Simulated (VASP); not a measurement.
Here is a VASP 6.6.1 calculation.

The input INCAR:

```
PREC = Accurate ; ENCUT = 520
EDIFF = 1E-6 ; ISMEAR = -1
SIGMA = 0.1 ; LREAL = F
LASPH = T ; NELM = 100
ALGO = Fast ; ISIF = 2
LWAVE = F ; LCHARG = F
GGA = PE ; NBANDS = 90
```

File KPOINTS:

```
Automatic mesh
0
Gamma
  3 3 2
```

POSCAR

```
Rh5Pb6
1.0
    2.8432030000      4.9245700000      0.0000000000
   -2.8432030000      4.9245700000      0.0000000000
    0.0000000000      0.0000000000      8.8691100000
Rh Pb
5 6
Direct
    0.4841998321      0.5180036090      0.0002641753
    0.5195966888      0.0014701252      0.0002914610
    0.0007397014      0.4826746881      0.0003534740
   -0.0004265215      0.4954979693      0.5002914610
    0.5064802101      0.0025049399      0.5003763625
    0.3385398039      0.3408945426      0.2560590634
    0.6611692739      0.6637114771      0.2560463226
    0.0015759669      0.0006583398      0.0004843778
    0.3383653642      0.3409536423      0.7445898179
    0.6612464615      0.6636511438      0.7445854206
    0.0046864048     -0.0026799352      0.5000942597
```

Potentials or basis: VASP PAW PBE potentials, release 64 (Rh_pv, Pb_d).

Command:

```console
$ cat potpaw_PBE.64/Rh_pv/POTCAR potpaw_PBE.64/Pb_d/POTCAR > POTCAR
$ mpirun -np 1 vasp_std > vasp.out
```

**Question.** Predict the largest force.

**Answer.** 0.009 eV/Å.

**Question.** Estimate the band gap on the k mesh.

**Answer.** None (metal or under the smearing width).

**Question.** Predict the pressure.

**Answer.** 2.1 GPa.

Forces in eV/Å, atoms in the order of the input:
```
Rh  -0.008 -0.001  0.001
Rh   0.002  0.002  0.001
Rh   0.003 -0.004  0.000
Rh  -0.002  0.003  0.001
Rh  -0.002 -0.003 -0.002
Pb   0.000  0.000  0.000
Pb   0.001  0.000  0.000
Pb  -0.003  0.000  0.000
Pb   0.001  0.000  0.000
Pb   0.000  0.000  0.000
Pb   0.009  0.001  0.000
```

Caveat: the k mesh is coarse (spacing up to 0.43 Å⁻¹), so the values aren't converged. Spin-orbit coupling is left out, which matters for the levels of Pb.

The PBE single point behind this (11 atoms in its input) took 6.7 min of wall time on one MPI rank of Intel Xeon Platinum 8259CL (Skylake/Cascade Lake). The host was shared with other jobs, which can slow a run.
